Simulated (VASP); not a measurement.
# NiPtF6 (R-3) in VASP: single point with r2SCAN

Aim: the single point of NiPtF6 with r2SCAN.

All numbers are computed with VASP 6.6.1; they aren't measurements. Logs are shortened: lines on timing, memory, paths and dates and some standing lists are left out, and cuts for length are marked.

## 1. The cell of the first run

It takes space group R-3 (No. 148, trigonal). The conventional cell has a = 4.999 Å, b = 4.999 Å, c = 13.872 Å, α = 90.00°, β = 90.00°, γ = 120.00°. Within 2.6 Å of Ni (site symmetry -3) lie 6 F at 1.99 Å. Within 3.1 Å of F (site symmetry 1) lie 1 Pt at 1.93 Å and 1 Ni at 1.99 Å and 10 F at 2.68 to 3.02 Å. Within 2.6 Å of Pt (site symmetry -3) lie 6 F at 1.93 Å.

## 2. Single point, r2SCAN, collinear spin, ferromagnetic start

POSCAR

```
NiPtF6
1.0
    2.4996433200      1.4431713500      4.6240866300
   -2.4996433200      1.4431713500      4.6240866300
    0.0000000000     -2.8863427000      4.6240866300
Ni F Pt
1 6 1
Direct
    0.5000000000      0.5000000000      0.5000000000
    0.2420000000      0.6270000000      0.8820000000
    0.8820000000      0.2420000000      0.6270000000
    0.6270000000      0.8820000000      0.2420000000
    0.7580000000      0.3730000000      0.1180000000
    0.1180000000      0.7580000000      0.3730000000
    0.3730000000      0.1180000000      0.7580000000
    0.0000000000      0.0000000000      0.0000000000
```

INCAR.step1

```
SYSTEM = NiPtF6
  PREC = Accurate
  ENCUT = 520
  ISMEAR = 1
  SIGMA = 0.0882
  LREAL = .FALSE.
  LASPH = .TRUE.
  NELM = 150
  ISPIN = 2
  MAGMOM = 1.87 0.03 0.03 0.03 0.03 0.03 0.03 0.04
  LMAXMIX = 4
  NBANDS = 45
  GGA = PE
  ALGO = Normal
  EDIFF = 1E-4
  LWAVE = .TRUE.
  LCHARG = .FALSE.
```

INCAR.step2

```
SYSTEM = NiPtF6
  PREC = Accurate
  ENCUT = 520
  EDIFF = 1E-7
  ISMEAR = 1
  SIGMA = 0.0882
  LREAL = .FALSE.
  LASPH = .TRUE.
  NELM = 150
  ALGO = Normal
  ISIF = 2
  LWAVE = .FALSE.
  LCHARG = .FALSE.
  ISPIN = 2
  MAGMOM = 1.87 0.03 0.03 0.03 0.03 0.03 0.03 0.04
  LORBIT = 11
  LMAXMIX = 4
  METAGGA = R2SCAN
  LMIXTAU = .TRUE.
  NBANDS = 45
  ISTART = 1
```

KPOINTS

```
Automatic mesh
0
G
  4 4 4
  0 0 0
```

Potentials or basis: VASP PAW PBE potentials, release 64 (Ni, F, Pt).

The run is started by

```
$ cat potpaw_PBE.64/Ni/POTCAR potpaw_PBE.64/F/POTCAR potpaw_PBE.64/Pt/POTCAR > POTCAR
$ cp INCAR.step1 INCAR
$ mpirun -np 1 vasp_std > vasp.out
$ cp INCAR.step2 INCAR
$ mpirun -np 1 vasp_std > vasp.out
```

OUTCAR:

```text
SYSTEM = NiPtF6
   PREC = Accurate
   ENCUT = 520
   EDIFF = 1E-7
   ISMEAR = 1
   LREAL = .FALSE.
   LASPH = .TRUE.
   NELM = 150
   ISIF = 2
   ISPIN = 2
   LORBIT = 11
   METAGGA = R2SCAN
   ISTART = 1

 ion  position               nearest neighbor table
   1  0.500  0.500  0.500-   3 1.99   6 1.99   5 1.99   2 1.99   4 1.99   7 1.99
   2  0.242  0.627  0.882-   8 1.93   1 1.99
   3  0.882  0.242  0.627-   8 1.93   1 1.99
   4  0.627  0.882  0.242-   8 1.93   1 1.99
   5  0.758  0.373  0.118-   8 1.93   1 1.99
   6  0.118  0.758  0.373-   8 1.93   1 1.99
   7  0.373  0.118  0.758-   8 1.93   1 1.99
   8  0.000  0.000  0.000-   2 1.93   5 1.93   3 1.93   6 1.93   4 1.93   7 1.93

  LATTYP: Found a trigonal (rhomboedric) cell.
 ALAT       =     5.4509758241
 COS(alpha) =     0.5794300948

  Lattice vectors:

 A1 = (   2.4996433200,   1.4431713500,   4.6240866300)
 A2 = (  -2.4996433200,   1.4431713500,   4.6240866300)
 A3 = (   0.0000000000,  -2.8863427000,   4.6240866300)

Analysis of symmetry for initial positions (statically):
=====================================================================
 Subroutine PRICEL returns:
 Original cell was already a primitive cell.

 Routine SETGRP: Setting up the symmetry group for a
 trigonal (rhombohedral) supercell.

 Subroutine GETGRP returns: Found  6 space group operations
 (whereof  6 operations were pure point group operations)
 out of a pool of 12 trial point group operations.

The static configuration has the point symmetry S_6 .

Analysis of symmetry for dynamics (positions and initial velocities):
=====================================================================
 Subroutine PRICEL returns:
 Original cell was already a primitive cell.

 Routine SETGRP: Setting up the symmetry group for a
 trigonal (rhombohedral) supercell.

 Subroutine GETGRP returns: Found  6 space group operations
 (whereof  6 operations were pure point group operations)
 out of a pool of 12 trial point group operations.

The dynamic configuration has the point symmetry S_6 .

Analysis of structural, dynamic, and magnetic symmetry:
=====================================================================
 Subroutine PRICEL returns:
 Original cell was already a primitive cell.

 Routine SETGRP: Setting up the symmetry group for a
 trigonal (rhombohedral) supercell.

 Subroutine GETGRP returns: Found  6 space group operations
 (whereof  6 operations were pure point group operations)
 out of a pool of 12 trial point group operations.

The overall configuration has the point symmetry S_6 .

 Subroutine INISYM returns: Found  6 space group operations
 (whereof  6 operations are pure point group operations),
 and found     1 'primitive' translations

----------------------------------------------------------------------------------------

                                     Primitive cell

  volume of cell :     100.0860

  direct lattice vectors                    reciprocal lattice vectors
     2.499643320  1.443171350  4.624086630     0.200028538  0.115486402  0.072086308
    -2.499643320  1.443171350  4.624086630    -0.200028538  0.115486402  0.072086308
     0.000000000 -2.886342700  4.624086630     0.000000000 -0.230972804  0.072086308

  length of vectors
     5.450975824  5.450975824  5.450977100     0.241960660  0.241960660  0.241960476

  position of ions in fractional coordinates (direct lattice)
     0.500000000  0.500000000  0.500000000
     0.242000000  0.627000000  0.882000000
     0.882000000  0.242000000  0.627000000
     0.627000000  0.882000000  0.242000000
     0.758000000  0.373000000  0.118000000
     0.118000000  0.758000000  0.373000000
     0.373000000  0.118000000  0.758000000
     0.000000000  0.000000000  0.000000000

  ion indices of the primitive-cell ions
   primitive index   ion index
                 1           1
                 2           2
                 3           3
                 4           4
                 5           5
                 6           6
[... 46 lines left out ...]
   number of dos      NEDOS =    301   number of ions     NIONS =      8
   total plane-waves  NPLWV =  74088
   dimension x,y,z NGX =    42 NGY =   42 NGZ =   42
   dimension x,y,z NGXF=    84 NGYF=   84 NGZF=   84
   ions per type =               1   6   1
   NGX,Y,Z   is equivalent  to a cutoff of  12.81, 12.81, 12.81 a.u.
   NGXF,Y,Z  is equivalent  to a cutoff of  25.62, 25.62, 25.62 a.u.
 SYSTEM =  NiPtF6
   PREC   = accura    normal or accurate (medium, high low for compatibility)
   ISTART =      1    job   : 0-new  1-cont  2-samecut
   ICHARG =      0    charge: 1-file 2-atom 10-const
   ISPIN  =      2    spin polarized calculation?
   LNONCOLLINEAR =      F non collinear calculations
   LSORBIT =      F    spin-orbit coupling
   LASPH  =      T    aspherical Exc in radial PAW
   ENCUT  =  520.0 eV  38.22 Ry    6.18 a.u.  10.14 10.14 10.14*2*pi/ulx,y,z
   NELM   =    150;   NELMIN=  2; NELMDL=  0     # of ELM steps
   EDIFF  = 0.1E-06   stopping-criterion for ELM
   LREAL  =      F    real-space projection
   EDIFFG = 0.1E-05   stopping-criterion for IOM
   NSW    =      0    number of steps for IOM
   IBRION =     -1    ionic relax: 0-MD 1-quasi-New 2-CG
   NFREE  =      0    steps in history (QN), initial steepest desc. (CG)
   ISIF   =      2    stress and relaxation
   ISYM   =      2    0-nonsym 1-usesym 2-fastsym
   POTIM  = 0.5000    time-step for ionic-motion
   TEBEG  =    0.0;   TEEND  =   0.0 temperature during run
   PSTRESS=    0.0 pullay stress
   NELECT =      62.0000    total number of electrons
   NUPDOWN=      -1.0000    fix difference up-down
   EMIN   =  10.00;   EMAX   =-10.00  energy-range for DOS
   EFERMI =   0.00;   METHOD = LEGACY
   ISMEAR =     1;   SIGMA  =   0.09  broadening in eV -4-tet -1-fermi 0-gaus
   EFERMI_NEDOS =   21; number of points for ismear=-14 and -15
   IALGO  =     38    algorithm
   IMIX   =      4    mixing-type and parameters
     AMIX     =   0.40;   BMIX     =  1.00
     AMIX_MAG =   1.60;   BMIX_MAG =  1.00
  volume/ion in A,a.u.               =      12.51        84.43
  Fermi-wavevector in a.u.,A,eV,Ry     =   1.395557  2.637221 26.498437  1.947580
  Thomas-Fermi vector in A             =   2.518997
   LORBIT       =     11    0 simple, 1 ext, 2 COOP (PROOUT), +10 PAW based schemes
   METAGGA = R2SCAN    functional components
   LHFCALC =     F    Hartree Fock is set to
   AEXX    =    0.0000 exact exchange contribution
   IVDW    =     0    specifies the selected vdW correction
   LEPSILON=     F    determine dielectric tensor
   LRPA    =     F    only Hartree local field effects (RPA)
 spin polarized calculation
 Methfessel and Paxton  Order N= 1 SIGMA  =   0.09
  energy-cutoff  :      520.00
  volume of cell :      100.09
 maximum number of plane-waves:      2714
 NGX is ok and might be reduce to    42
   NGX = 21   NGY = 21   NGZ = 21

 number of electron      61.9999994 magnetization       2.0000477

 Free energy of the ion-electron system (eV)
  ---------------------------------------------------
  ext. energy  EPLUGINS =         0.00000000
  ---------------------------------------------------
  free energy    TOTEN  =       -96.28111830 eV

  energy without entropy =      -96.28369044  energy(sigma->0) =      -96.28197568

 E-fermi :   0.4508     XC(G=0): -10.4262

 val. band max:        0.3903036121   @ k =   0.2500   0.2500  -0.0000
 cond. band min:       0.4691035202   @ k =   0.0000   0.0000   0.0000
 fundamental gap:      0.0787999081
 Fermi energy:         0.4507671029

 spin component 1

 k-point     1 :       0.0000    0.0000    0.0000
  band No.  band energies     occupation
      1     -24.0959      1.00000
      2     -23.4716      1.00000
      3     -23.4716      1.00000
      4     -23.3048      1.00000
      5     -23.1957      1.00000
      6     -23.1957      1.00000
[... 633 lines left out ...]
     42      14.7185      0.00000
     43      15.6931      0.00000
 Fermi energy:         0.4507671029

 spin component 2

 k-point     1 :       0.0000    0.0000    0.0000
  band No.  band energies     occupation
      1     -24.0225      1.00000
      2     -23.3889      1.00000
      3     -23.3889      1.00000
      4     -23.2268      1.00000
      5     -23.1168      1.00000
      6     -23.1168      1.00000
[... 633 lines left out ...]
     42      14.8205      0.00000
     43      15.7946      0.00000
 [bands above 43 left out]

------------------------ aborting loop because EDIFF is reached ----------------------------------------

  FORCE on cell =-STRESS in cart. coord.  units (eV):
  Direction    XX          YY          ZZ          XY          YZ          ZX
  --------------------------------------------------------------------------------------
  -------------------------------------------------------------------------------------
  Total        2.4135057      2.4135111      1.5954631      0.0000456      0.0000000      0.0000000
  in kB       38.6354314     38.6355174     25.5401937      0.0007305      0.0000000      0.0000000
  external PRESSURE =      34.2703808 kB  Pullay stress =       0.0000000 kB

 VOLUME and BASIS-vectors are now :
 -----------------------------------------------------------------------------
  energy-cutoff  :      520.00
  volume of cell :      100.09
      direct lattice vectors                 reciprocal lattice vectors
     2.499643320  1.443171350  4.624086630     0.200028538  0.115486402  0.072086308
    -2.499643320  1.443171350  4.624086630    -0.200028538  0.115486402  0.072086308
     0.000000000 -2.886342700  4.624086630     0.000000000 -0.230972804  0.072086308

 POSITION                                       TOTAL-FORCE (eV/Angst)
 -----------------------------------------------------------------------------------
      0.00000      0.00000      6.93613         0.000000      0.000000     -0.000000
     -0.96236     -1.29164      8.09678         0.702018     -0.041912     -0.405349
      1.59977     -0.18761      8.09678        -0.314712      0.628922     -0.405349
     -0.63741      1.47925      8.09678        -0.387305     -0.587010     -0.405349
      0.96236      1.29164      5.77548        -0.702018      0.041912      0.405349
     -1.59977      0.18761      5.77548         0.314712     -0.628922      0.405349
      0.63741     -1.47925      5.77548         0.387305      0.587010      0.405349
      0.00000      0.00000      0.00000         0.000000     -0.000000     -0.000000
 -----------------------------------------------------------------------------------
    total drift:                               -0.000000     -0.000000      0.000000

  FREE ENERGIE OF THE ION-ELECTRON SYSTEM (eV)
  ---------------------------------------------------
  free  energy   TOTEN  =       -96.2811182971 eV

  energy  without entropy=      -96.2836904448  energy(sigma->0) =      -96.28197568

 total charge

# of ion       s       p       d       tot
------------------------------------------
    1        0.276   0.373   8.091   8.740
    2        1.742   4.368   0.000   6.110
    3        1.742   4.368   0.000   6.110
    4        1.742   4.368   0.000   6.110
    5        1.742   4.368   0.000   6.110
    6        1.742   4.368   0.000   6.110
    7        1.742   4.368   0.000   6.110
    8        0.576   0.837   7.768   9.180
--------------------------------------------------
tot         11.303  27.417  15.858  54.578

 magnetization (x)

# of ion       s       p       d       tot
------------------------------------------
    1        0.005   0.003   1.735   1.743
    2        0.003   0.027   0.000   0.030
    3        0.003   0.027   0.000   0.030
    4        0.003   0.027   0.000   0.030
    5        0.003   0.027   0.000   0.030
    6        0.003   0.027   0.000   0.030
    7        0.003   0.027   0.000   0.030
    8        0.004   0.006   0.047   0.057
--------------------------------------------------
tot          0.028   0.173   1.782   1.983
```

Run time: 14 min. Hardware: 1 thread of Intel Xeon Platinum 8259CL at 2.50GHz (Skylake/Cascade Lake), shared host; peak memory 0.4 GiB.

Results:

* Free energy: -96.2811 eV
* Pressure: 3.4 GPa
* Largest force: 0.812 eV/Å
* Band gap on the k mesh: 2.12 eV (least direct gap 2.16 eV)
* Net moment: 2.00 μB per cell
* Site moments: Ni +1.74; F +0.03; Pt +0.06 μB
* Valence electrons inside the program's atomic spheres: Ni 8.74; F 6.11; Pt 9.18

Forces on the atoms (eV/Å):
```
Ni   0.000  0.000  0.000
F    0.702 -0.042 -0.405
F   -0.315  0.629 -0.405
F   -0.387 -0.587 -0.405
F   -0.702  0.042  0.405
F    0.315 -0.629  0.405
F    0.387  0.587  0.405
Pt   0.000  0.000  0.000
```

Caveat: the cell stands under pressure; the PAW data sets were made with another functional, which shifts forces and pressure a little; spin-orbit coupling is left out, which moves the levels of the heavy elements; a cell with one magnetic atom can't hold antiferromagnetic order, which such compounds often take.

The gap in the log of VASP goes by the Fermi energy; the results here count the filled bands.